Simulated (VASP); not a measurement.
## TiC: energy above the fitted minimum against volume, fitted and tested on a withheld row

The database entry behind the starting cell differs from later determinations by our own check (0.1 to 0.3 % short, probably kX units), so it need not match the best structure at ambient conditions.

System: TiC, 1 Ti and 1 C in the cell, space group Fm-3m. From the study “A VASP study of TiC (AM05): structure first, properties next”.

Method: AM05; plane waves and PAW (Ti_sv, C); Birch-Murnaghan fit, AM05; plane waves and PAW (VASP 6.6.1). The k-sampling is coarse for a metal, so the Fermi level, pressures and the shape of the cell carry errors. No search among competing phases was made, and a listed structure need not be the one stable at ambient conditions. All values are for a static lattice at zero temperature.

Computed values, one withheld:

```
volume (Å³/atom)  energy above the fitted minimum (eV/atom)
          9.2741                                    0.03271
          9.4714                                    0.01404
          9.6687                                    0.00341
          9.8661                                          ?
          10.063                                    0.00312
          10.261                                    0.01213
          10.458                                    0.02649
```

Q: What energy above the fitted minimum should the row at volume = 9.8661 Å³/atom hold? Fit a suitable law to the other rows.

**Law.** Energy against volume follows the Birch–Murnaghan form, which is a polynomial in the Eulerian strain: third order, a cubic in t = (V/9.8661)^(−2/3) − 1. In symbols, E = c0 + c1 t + c2 t² + c3 t³, with energy above the fitted minimum in eV/atom.

**Fit.** Least squares on 6 rows gives c0 = -4.8904e-6, c1 = 0.0024541, c2 = 18.347 and c3 = 0.874514.

```
volume (Å³/atom)          t  computed       fit  computed − fit
          9.2741   0.042115   0.03271  0.032706        0.000004
          9.4714   0.027592   0.01404  0.014050       -0.000010
          9.6687   0.013565   0.00341  0.003407        0.000003
          10.063  -0.013087   0.00312  0.003104        0.000016
          10.261  -0.025824   0.01213  0.012152       -0.000022
          10.458  -0.038097   0.02649  0.026482        0.000008
```

The slope vanishes at t = -6.69e-5, so the minimum lies at V = 9.8661 × (1 + t)^(−3/2) = 9.867 Å³/atom. There B = V d²E/dV² = (4/9)(1 + t)² (d²E/dt²) / V = 265 GPa.

**Prediction.** At volume = 9.8661 Å³/atom, t = 0, so the law predicts -0.000005 eV/atom. The computed value is 0.00001 eV/atom, 0.000015 above the prediction. The row lies between fitted rows, so this is an interpolation. The miss is about equal to the rms residual of the fit, 0.000013.

Wall times in the study that this comes from, which may hold more runs than are used here (VASP, AM05, TiC, 2 atoms, cutoff 520 eV), all on 2 MPI ranks of Intel Xeon Platinum 8375C at 2.90GHz (Ice Lake), shared host:

| run | k-mesh | runs | wall time |
| --- | --- | --- | --- |
| cell relaxation | 8×8×8 | 2 | 10 to 17 s each |
| SCF | 8×8×8 | 15 | 8 to 14 s each |
| SCF and bands | 8×8×8 | 1 | 32 s |
| SCF and DOS | 11×11×11 | 1 | 12 s |

[Lines on the potential files, build, host, timing and source positions are cut from VASP's logs without a mark.]

[Logs are printed without paths, hosts, clocks, repeated set-up lines and the standing remarks that a program may print on its own settings, such as how far it seeks lower states.]

[Hosts, paths, dates, database ids (printed as entryN), source tags and the programs' standing remarks are cut or masked in the printed files.]

[A measured line is paired with the nearest computed mode of its activity, which favours agreement.]

[In band tables of VASP the shares of atoms and orbitals are scaled to a sum of 1 inside the atoms' spheres.]
